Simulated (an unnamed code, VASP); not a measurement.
# ZrO2: VASP beside the unnamed code

One calculation is typed for both programs; each brings its own data sets and cutoff. How far apart do they land?

Program: the unnamed code. Level of theory: plane waves, with VASP 6.6.1 beside it; single point at PBEsol, single point at LDA and single point at r2SCAN. Results are calculated unless marked as measured.

## 1. Starting point

The structure is cubic, space group Fm-3m (No. 225). Conventional cell: a = 5.143 Å, b = 5.143 Å, c = 5.143 Å, α = 90.00°, β = 90.00°, γ = 90.00°. Zr has 8 O at 2.23 Å nearest. Nearest to O lie 4 Zr at 2.23 Å. Farther neighbours and most contacts between anions are not listed.

## 2. The unnamed code: single point, PBEsol

The unnamed code runs on its default PAW (the set named soft_2) files.

A single point gives forces, pressure and levels at one fixed geometry, so differences don't come from the geometry; what else differs is listed under the comparison.

File input.yaml:

```yaml
crystal:
  lattice:
    - [0.0, 2.571675, 2.571675]
    - [2.571675, 0.0, 2.571675]
    - [2.571675, 2.571675, 0.0]
  atoms:
    - { symbol: Zr, position: [0.0, 0.0, 0.0] }
    - { symbol: O, position: [0.75, 0.75, 0.75] }
    - { symbol: O, position: [0.25, 0.25, 0.25] }
hamiltonian:
  xc: pbesol
  pseudopotentials: { kind: paw }
kpoints:
  mp_grid: { grid: [8, 8, 8] }
scf:
  occupations: { method: gaussian, width: 0.05 }
  n_extra_bands: 4
output:
  forces: true
  stress: true
  eigenvalues: true
  write_density: true
  write_potential: true
  elf: true
  volumetric_format: npy
```

On the command line:

```console
$ dft run input.yaml --threads 2 --pin off --max-ram 4608MiB --backend cpu --events-out ev --progress --plain --runs-dir out
```

Numbers of over 12 decimals in the logs are rounded to 6 here.

The program printed:

```text
scf.n_extra_bands = 4 over 12 filled bands (N_el = 24.0): the run solves 16 bands
Engine: dft, aarch64-unknown-linux-gnu
Pseudopotentials: kind: paw
Pseudopotential: Zr, paw, valence charge 12, recommended cutoff 420 eV (normal), Zr.paw
Pseudopotential: O, paw, valence charge 6, recommended cutoff 420 eV (normal), O.paw
Functional definition: PBEsol
  exchange = pbesol_x
  correlation = pbesol_c
Crystal: 3 atoms, lattice volume = 34.016 Å³
Basis set: ecut = 420 eV, 645 PW (Γ), exchange–correlation on 50×50×50 points (8 copies of the dense FFT grid, shifted against one another)
Bands: 16, of which v1, the nominal top of the filled ones, is band 12 counted from 1 (11 counted from 0)
Symmetry: 48 space group operations
Space group: Fm-3m (ITA 225), of the structure as read, at distance tolerance 3.2e-5 Å
k-points: 29 of 512
Non-local potential: Zr, projectors of the file, l = 0: 3, l = 1: 2, l = 2: 2, l = 3: 2
Non-local potential: O, projectors of the file, l = 0: 2, l = 1: 2, l = 2: 1
PAW form: soft (Blöchl's): semilocal exchange-correlation on the pseudo side does not see the compensation charge
PAW frozen core: Zr, regenerated for the run's functional, and the local potential with it (the file was generated under x = pbe(κ = 0.804, μ = 0.219515), c = pbe(β = 0.066725))
PAW frozen core: O, regenerated for the run's functional, and the local potential with it (the file was generated under x = pbe(κ = 0.804, μ = 0.219515), c = pbe(β = 0.066725))
PAW one-centre angular grid: Zr, 590 points (default); XC on 64 Gauss nodes
PAW one-centre angular grid: O, 110 points (default); XC on 64 Gauss nodes
Initial density: superposition of atomic densities (neutral atoms: chi_scale 0, normalization atom), corrected by the library's trained network
Initial wavefunctions: pseudopotential atomic-orbital guess
Functional: x = pbesol(κ = 0.804, μ = 0.123457), c = pbesol(β = 0.046)
SCF iter   1: F=—  HF=-5255.592773 eV  |F-HF|=—  |Δ(HF+E_count)|=         —  Δρ=1.64e-2  dr2=7.48e-2  ethr=1.77e-3  ⟨swp⟩=5.4  Hψ=2118  notcnv=0
preconditioner: auto → none  [insulator: Δε(μ)=3.001 eV  Ē_g=16.891 eV  σ=0.050 eV  W_gap=1.00  n_scr=14 (ndim 8)  ℏωp=29.9 eV  f_vac=0.027  D(μ)=0.00/eV (n_scr^D=0)  ε∞_Penn≈4.1]
SCF iter   2: F=—  HF=-5255.585210 eV  |F-HF|=—  |Δ(HF+E_count)|=   7.56e-3  Δρ=1.20e-2  dr2=4.31e-2  ethr=3.12e-4  ⟨swp⟩=2.0  Hψ=1029  notcnv=0
SCF iter   3: F=—  HF=-5255.574261 eV  |F-HF|=—  |Δ(HF+E_count)|=   1.09e-2  Δρ=1.37e-3  dr2=4.56e-4  ethr=1.80e-4  ⟨swp⟩=2.0  Hψ=753  notcnv=0
SCF iter   4: F=—  HF=-5255.574196 eV  |F-HF|=—  |Δ(HF+E_count)|=   6.53e-5  Δρ=3.68e-4  dr2=1.86e-5  ethr=1.90e-6  ⟨swp⟩=2.0  Hψ=753  notcnv=0
SCF iter   5: F=—  HF=-5255.574230 eV  |F-HF|=—  |Δ(HF+E_count)|=   3.41e-5  Δρ=5.72e-5  dr2=7.93e-7  ethr=7.74e-8  ⟨swp⟩=2.4  Hψ=699  notcnv=0
SCF iter   6: F=-5255.574230 eV  HF=-5255.574230 eV  |F-HF|=3.13e-10  |Δ(HF+E_count)|=   1.05e-7  Δρ=7.43e-6  dr2=9.02e-9  ethr=4.17e-10  ⟨swp⟩=9.1  Hψ=3204  notcnv=0
SCF 1 converged in 6 iterations: F = -5255.574230 eV  dr2 = 9.02e-9
  greatest PAW one-centre occupation: 0.996 electrons in one spin orbital (limit 2), on the Zr atom at site 0 (counted from 0), in its partial waves of l = 0
SCF converged after 6 iterations
Free energy (F): -5255.574230 eV
Harris-Foulkes:  -5255.574230 eV  (|F-HF|=3.13e-10)
Internal energy: -5255.574230 eV  (E = F + TS)
E sigma→0 (E₀):  -5255.574230 eV
Fermi energy:    13.114099 eV
--- Per-component energies (eV) ---
  E_band       = -75.315138
  E_kinetic    = 682.928549
  E_local      = -1162.110071  (includes V_loc(G=0)·N_el)
  E_nonlocal   = 173.277378
  E_hartree    = 380.376136
  E_xc         = -307.798967
  E_vxc        = -379.479568  (∫ρ·V_xc dr)
  E_paw        = -3203.059738  (= ΣΔE_a)
  E_vpaw       = -150.687358  (= ΣTr[D̂ρ^β])
  E_aug_tail   = 0.004975  (compensation charges beyond the density's cutoff)
  E_ewald      = -1819.428788
  E_core_change = 0.236296  (= ΣΔE_core)
  E_smearing   = -0.000000  (= −TS)
  E_closure    = 0.000000  (closes the sum)
  Σ components = -5255.574230   (vs F -5255.574230, Δ=0.00e0)
--- Forces (eV/Å), atoms counted from 1 ---
  atom   1  Zr    -0.00000000    -0.00000000    -0.00000000
  atom   2  O     -0.00000000     0.00000000    -0.00000000
  atom   3  O      0.00000000     0.00000000    -0.00000000
  max |Σ_I F_I| component: 8.10e-18 eV/Å
--- Stress (GPa, compression-positive) ---
      -10.763517       0.000000      -0.000000
        0.000000     -10.763517      -0.000000
       -0.000000      -0.000000     -10.763517
  P = ⅓ Tr σ = -10.7635 GPa (-107.635 kbar)
--- Band table (eV; the first three rows and the last of 29) ---
  k-point 0: bands = [... 8 lower, 6.4078, 10.9812, 10.9812, 10.9812, 14.7158, 14.7158, 17.6512, 20.5346]
  k-point 1: bands = [... 8 lower, 6.8071, 10.6066, 10.7066, 10.7066, 14.9918, 14.9918, 18.1353, 20.0278]
  k-point 2: bands = [... 8 lower, 7.7526, 9.8682, 10.2232, 10.2232, 15.3861, 15.3861, 18.0222, 19.9090]
  k-point 28: bands = [... 8 lower, 9.1606, 9.1606, 10.1604, 11.3162, 15.7559, 15.8889, 17.5243, 17.5243]
```

Wall time 0.87 s (2 threads of Arm Neoverse V1, shared host); peak memory 0.26 GiB; 1.5 s of CPU time.

Reading the cycles: dr2 is the Hartree energy of the density residual (eV), the measure of convergence; HF is the Harris–Foulkes estimate of the energy, which meets the free energy F at convergence.

The run ends at a pressure of -10.76 GPa.

## 3. VASP: single point, PBEsol

The same cell, functional, mesh and smearing now go to VASP, with its own data sets and cutoff.

Lines of VASP's logs that name or quote its potential files are left out.

File INCAR:

```
SYSTEM = ZrO2
PREC = Accurate
ENCUT = 520
EDIFF = 1E-05
NELM = 100
ISMEAR = 0
SIGMA = 0.05
LREAL = .FALSE.
ALGO = Normal
GGA = PS
NBANDS = 18
LASPH = .TRUE.
LORBIT = 11
LWAVE = .FALSE.
LCHARG = .FALSE.
KPAR = 4
```

File POSCAR:

```
ZrO2
1.0
    0.0000000000      2.5716750000      2.5716750000
    2.5716750000      0.0000000000      2.5716750000
    2.5716750000      2.5716750000      0.0000000000
Zr O
1 2
Direct
    0.0000000000      0.0000000000      0.0000000000
    0.7500000000      0.7500000000      0.7500000000
    0.2500000000      0.2500000000      0.2500000000
```

File KPOINTS:

```
Automatic mesh
0
Gamma
8 8 8
0 0 0
```

PAW data sets: Zr_sv and O (PBE family, release 64).

On the command line:

```console
$ mpirun -np 4 vasp_std
```

The program printed:

```text
[banner, memory and clock lines left out]
running    4 mpi-ranks, on    1 nodes
 distrk:  each k-point on    1 cores,    4 groups
 distr:  one band on    1 cores,    1 groups

 POSCAR found type information on POSCAR ZrO
 POSCAR found :  2 types and       3 ions
|                                                                             |
|               ----> ADVICE to this user running VASP <----                  |
|                                                                             |
|     You enforced a specific xc type in the INCAR file but a different       |
|     [... a line on the potential file left out ...]
|     I HOPE YOU KNOW WHAT YOU ARE DOING!                                     |
|                                                                             |

 LDA part: xc-table for (Slater+PW92), standard interpolation
 POSCAR, INCAR and KPOINTS ok, starting setup
 FFT: planning ... GRIDC
 FFT: planning ... GRID_SOFT
 FFT: planning ... GRID
 WAVECAR not read
 entering main loop
       N       E                     dE             d eps       ncg     rms          rms(c)
DAV:   1     0.184218008296E+03    0.18422E+03   -0.14250E+04  1044   0.135E+03
DAV:   2    -0.270935570986E+02   -0.21131E+03   -0.20577E+03  1378   0.359E+02
DAV:   3    -0.356152248742E+02   -0.85217E+01   -0.84876E+01  1452   0.688E+01
DAV:   4    -0.358081192169E+02   -0.19289E+00   -0.19270E+00  1382   0.881E+00
DAV:   5    -0.358125474149E+02   -0.44282E-02   -0.44278E-02  1330   0.115E+00    0.230E+01
DAV:   6    -0.300324021692E+02    0.57801E+01   -0.23954E+01  1090   0.393E+01    0.846E+00
DAV:   7    -0.299323300385E+02    0.10007E+00   -0.13223E+00  1398   0.831E+00    0.639E+00
DAV:   8    -0.298783427695E+02    0.53987E-01   -0.23235E-01  1082   0.459E+00    0.739E-01
DAV:   9    -0.298762268093E+02    0.21160E-02   -0.20089E-02  1340   0.110E+00    0.446E-01
DAV:  10    -0.298769996488E+02   -0.77284E-03   -0.39584E-03  1108   0.647E-01    0.177E-01
DAV:  11    -0.298770317449E+02   -0.32096E-04   -0.12606E-03  1068   0.330E-01    0.161E-01
DAV:  12    -0.298769429271E+02    0.88818E-04   -0.32089E-04  1124   0.160E-01    0.689E-03
DAV:  13    -0.298769432944E+02   -0.36733E-06   -0.40654E-06   690   0.197E-02
   1 F= -.29876943E+02 E0= -.29876943E+02  d E =-.356442E-21
```

OUTCAR, selected parts (step 3):

```text
ion  position               nearest neighbor table
   1  0.000  0.000  0.000-   2 2.23   2 2.23   2 2.23   2 2.23   3 2.23   3 2.23   3 2.23   3 2.23

  LATTYP: Found a face centered cubic cell.
 ALAT       =     5.1433500000

 Subroutine GETGRP returns: Found 48 space group operations
 (whereof 48 operations were pure point group operations)

The static configuration has the point symmetry O_h .

 Found     29 irreducible k-points:

   k-points           NKPTS =     29   k-points in BZ     NKDIM =     29   number of bands    NBANDS=     18

   dimension x,y,z NGX =    28 NGY =   28 NGZ =   28
   dimension x,y,z NGXF=    56 NGYF=   56 NGZF=   56

   ENCUT  =  520.0 eV  38.22 Ry    6.18 a.u.   6.76  6.76  6.76*2*pi/ulx,y,z

   NELECT =      24.0000    total number of electrons

 k-points in reciprocal lattice and weights: Automatic mesh
   0.00000000  0.00000000  0.00000000       0.002
   0.12500000  0.00000000  0.00000000       0.016
   0.25000000  0.00000000  0.00000000       0.016
   0.37500000  0.00000000  0.00000000       0.016
   0.50000000  0.00000000  0.00000000       0.008
   0.12500000  0.12500000  0.00000000       0.012
   0.25000000  0.12500000  0.00000000       0.047
   0.37500000  0.12500000  0.00000000       0.047
   0.50000000  0.12500000  0.00000000       0.047
[...]
-0.37500000  0.50000000  0.12500000       0.023
  -0.25000000  0.50000000  0.25000000       0.012

 average (electrostatic) potential at core
       1 -76.1707       2 -66.8732       3 -66.8732

 E-fermi :   7.0572

 k-point     1 :       0.0000    0.0000    0.0000
  band No.  band energies     occupation
    ...
      8       1.6325      2.00000
      9       1.6325      2.00000
     10       6.2094      2.00000
     11       6.2094      2.00000
     12       6.2094      2.00000
     13       9.9375      0.00000
     14       9.9375      0.00000
     15      12.8807      0.00000
     16      15.7682      0.00000
     17      15.7682      0.00000
    ...

 k-point     2 :       0.1250    0.0000    0.0000
  band No.  band energies     occupation
    ...
      8       1.7783      2.00000
      9       2.0330      2.00000
     10       5.8345      2.00000
     11       5.9337      2.00000
     12       5.9337      2.00000
     13      10.2151      0.00000
     14      10.2151      0.00000
     15      13.3638      0.00000
     16      15.2611      0.00000
     17      15.5502      0.00000
    ...

 k-point     3 :       0.2500    0.0000    0.0000
  band No.  band energies     occupation
    ...
      8       2.1364      2.00000
      9       2.9786      2.00000
     10       5.0961      2.00000
     11       5.4491      2.00000
     12       5.4491      2.00000
     13      10.6117      0.00000
     14      10.6117      0.00000
     15      13.2487      0.00000
     16      15.1413      0.00000
     17      15.1413      0.00000
    ...

  Total       -2.2015500     -2.2015500     -2.2015500      0.0000000      0.0000000     -0.0000000
  in kB     -103.6957324   -103.6957324   -103.6957324      0.0000000      0.0000000     -0.0000000
  external PRESSURE =    -103.6957324 kB  Pullay stress =       0.0000000 kB

  energy-cutoff  :      520.00
  volume of cell :       34.02
      direct lattice vectors                 reciprocal lattice vectors
     0.000000000  2.571675000  2.571675000    -0.194425812  0.194425812  0.194425812
     2.571675000  0.000000000  2.571675000     0.194425812 -0.194425812  0.194425812
     2.571675000  2.571675000  0.000000000     0.194425812  0.194425812 -0.194425812

 POSITION                                       TOTAL-FORCE (eV/Angst)
 -----------------------------------------------------------------------------------
      0.00000      0.00000      0.00000        -0.000000      0.000000     -0.000000
      3.85751      3.85751      3.85751         0.000000     -0.000000      0.000000
      1.28584      1.28584      1.28584        -0.000000      0.000000     -0.000000
 -----------------------------------------------------------------------------------
    total drift:                                0.000000      0.000000      0.000000

  FREE ENERGIE OF THE ION-ELECTRON SYSTEM (eV)
  ---------------------------------------------------
  free  energy   TOTEN  =       -29.8769432944 eV

  energy  without entropy=      -29.8769432944  energy(sigma->0) =      -29.87694329

 total charge
# of ion       s       p       d       tot
------------------------------------------
    1        2.166   6.040   1.281   9.486
    2        1.557   3.498   0.000   5.056
    3        1.557   3.498   0.000   5.056
--------------------------------------------------
tot          5.280  13.037   1.281  19.598

[... 3 further parts left out ...]
```

The run ends at a pressure of -10.37 GPa.

## 4. Side by side

Known differences besides the potentials themselves: the cutoff is 420 eV in the unnamed code and 520 eV in VASP; the unnamed code makes its cores anew for this functional, VASP keeps those of its PBE data sets. Total energies have different zeros and are not compared.

The two programs side by side:

| quantity | unnamed code | VASP | difference |
| --- | --- | --- | --- |
| pressure (GPa) | -10.76 | -10.37 | -0.39 |
| pressure without the unnamed code's Pulay correction (GPa) | -11.47 | -10.37 | -1.10 |
| gap on the k mesh (eV) | 3.204 | 3.199 | +0.005 |

A gap on the mesh is an upper bound, since the band edges may lie between its points. The unnamed code's pressure holds a Pulay correction of 0.71 GPa; VASP's holds none.

## 5. Further runs

Further runs change the set-up of one program: the unnamed code's method, potentials or start, or VASP's data sets, cutoff or form of LDA. The table gives the unnamed code less VASP for each quantity, since a change that brings one quantity closer may part another.

| run | pressure (GPa) | gap on the k mesh (eV) |
| --- | --- | --- |
| as above | -0.39 | 0.0045 |
| unnamed code's all-electron LAPW method | -0.38 | 0.0049 |

The further unnamed-code run took 7.2 s on 2 threads of Arm Neoverse V1, shared host.

## 6. The unnamed code: single point, LDA, volume scaled by 1.03

With cell and atoms fixed, the geometry can't cause a difference; cores, projectors, grids and the points listed under the comparison can. The cell compared in this pair holds 32.79 Å³, against 34.02 Å³ for the pair before.

The cell is a member of a volume series, scaled by 1.03 from a relaxed one, so a pressure remains.

File input.yaml:

```yaml
crystal:
  lattice:
    - [0.0, 2.54037107, 2.54037107]
    - [2.54037107, 0.0, 2.54037107]
    - [2.54037107, 2.54037107, 0.0]
  atoms:
    - { symbol: Zr, position: [0.0, 0.0, 0.0] }
    - { symbol: O, position: [0.75, 0.75, 0.75] }
    - { symbol: O, position: [0.25, 0.25, 0.25] }
hamiltonian:
  xc: lda
  pseudopotentials: { kind: paw }
kpoints:
  mp_grid: { grid: [8, 8, 8] }
scf:
  occupations: { method: gaussian, width: 0.03 }
  n_extra_bands: 4
output:
  forces: true
  stress: true
  eigenvalues: true
```

On the command line:

```console
$ dft run input.yaml --threads 2 --pin off --max-ram 4608MiB --backend cpu --events-out ev --progress --plain --runs-dir out
```

The program printed:

```text
[...]
Crystal: 3 atoms, lattice volume = 32.788 Å³
Basis set: ecut = 420 eV, 645 PW (Γ)
Bands: 16, of which v1, the nominal top of the filled ones, is band 12 counted from 1 (11 counted from 0)
Symmetry: 48 space group operations
[...]
k-points: 29 of 512
[...]
--- Band table (eV; the first three rows and the last of 29) ---
  k-point 0: bands = [... 8 lower, 6.5631, 11.3292, 11.3292, 11.3292, 15.1363, 15.1363, 18.2886, 21.3328]
  k-point 1: bands = [... 8 lower, 6.9944, 10.9562, 11.0394, 11.0394, 15.4357, 15.4357, 18.7609, 20.7904]
  k-point 2: bands = [... 8 lower, 8.0018, 10.2143, 10.5401, 10.5401, 15.8617, 15.8617, 18.6420, 20.6604]
  k-point 28: bands = [... 8 lower, 9.4652, 9.4652, 10.4816, 11.6692, 16.2383, 16.3933, 18.2281, 18.2281]
[key lines of the parts left out:]
SCF converged after 6 iterations
Free energy (F): -5193.522701 eV
Fermi energy:    13.505332 eV
P = ⅓ Tr σ = -8.2055 GPa (-82.055 kbar)
```

It took 0.65 s on 2 threads; peak memory 0.24 GiB; 1.1 s of CPU time.

The run ends at a pressure of -8.21 GPa.

## 7. VASP: single point, LDA, volume scaled by 1.03

The same cell, functional (in two slightly different forms), mesh and smearing now go to VASP, with its own data sets and cutoff.

The input asks for a relaxation, which ended at its first step since no free force or stress exceeded the threshold; so it serves as a single point.

File INCAR:

```
SYSTEM = ZrO2
PREC = Accurate
ENCUT = 560
EDIFF = 1E-07
NELM = 100
ISMEAR = 0
SIGMA = 0.03
LREAL = .FALSE.
ALGO = Normal
GGA = CA
NBANDS = 18
LASPH = .TRUE.
LORBIT = 11
LWAVE = .FALSE.
LCHARG = .FALSE.
KPAR = 4
IBRION = 2
NSW = 50
ISIF = 4
EDIFFG = -0.002
```

File POSCAR:

```
ZrO2
1.0
    0.0000000000      2.5403710739      2.5403710739
    2.5403710739      0.0000000000      2.5403710739
    2.5403710739      2.5403710739      0.0000000000
Zr O
1 2
Direct
    0.0000000000      0.0000000000      0.0000000000
    0.7500000000      0.7500000000      0.7500000000
    0.2500000000      0.2500000000      0.2500000000
```

KPOINTS is that of step 3.

Potentials, in the order of the species: Zr_sv and O (LDA family, release 64).

On the command line:

```console
$ mpirun -np 4 vasp_std
```

The program printed:

```text
[banner, memory and clock lines left out]
running    4 mpi-ranks, on    1 nodes
[...]
LDA part: xc-table for (Slater(with rela. corr.)+CA(PZ))
 , standard interpolation
 POSCAR, INCAR and KPOINTS ok, starting setup
[...]
entering main loop
       N       E                     dE             d eps       ncg     rms          rms(c)
DAV:   1     0.193125676995E+03    0.19313E+03   -0.15111E+04  1044   0.146E+03
DAV:   2    -0.275445390260E+02   -0.22067E+03   -0.21491E+03  1274   0.366E+02
DAV:   3    -0.371769071881E+02   -0.96324E+01   -0.95916E+01  1358   0.744E+01
DAV:   4    -0.375320071877E+02   -0.35510E+00   -0.35484E+00  1482   0.110E+01
[...]
DAV:  13    -0.313479013470E+02   -0.54433E-09   -0.31570E-06  1272   0.170E-02    0.401E-03
DAV:  14    -0.313479012447E+02    0.10233E-06   -0.51072E-07  1232   0.521E-03    0.430E-03
DAV:  15    -0.313479012216E+02    0.23140E-07   -0.62554E-08   542   0.252E-03
   1 F= -.31347901E+02 E0= -.31347901E+02  d E =-.313479E+02
[...]
reached required accuracy - stopping structural energy minimisation
```

OUTCAR, selected parts (step 7):

```text
  Total       -1.5382104     -1.5382104     -1.5382104     -0.0000000      0.0000000      0.0000000
  in kB      -75.1631307    -75.1631307    -75.1631307     -0.0000000      0.0000000      0.0000000
  external PRESSURE =     -75.1631307 kB  Pullay stress =       0.0000000 kB

 POSITION                                       TOTAL-FORCE (eV/Angst)
 -----------------------------------------------------------------------------------
      0.00000      0.00000      0.00000        -0.000000      0.000000     -0.000000
      3.81056      3.81056      3.81056        -0.000000     -0.000000     -0.000000
      1.27019      1.27019      1.27019         0.000000      0.000000      0.000000
 -----------------------------------------------------------------------------------
    total drift:                                0.000000      0.000000      0.000000

  FREE ENERGIE OF THE ION-ELECTRON SYSTEM (eV)
  ---------------------------------------------------
  free  energy   TOTEN  =       -31.3479012216 eV

  energy  without entropy=      -31.3479012216  energy(sigma->0) =      -31.34790122

 reached required accuracy - stopping structural energy minimisation

[... 1 part as in an earlier step ...]

[... 2 further parts left out ...]
[key lines of the parts left out:]
E-fermi :   7.2945
```

(Continued in part 2 of 2.)

[Lines on the potential files, build, host, timing and source positions are cut from VASP's logs without a mark.]

[Logs are printed without paths, hosts, clocks, repeated set-up lines and the standing remarks that a program may print on its own settings, such as how far it seeks lower states.]

[Hosts, paths, dates, database ids (printed as entryN), source tags and the programs' standing remarks are cut or masked in the printed files.]
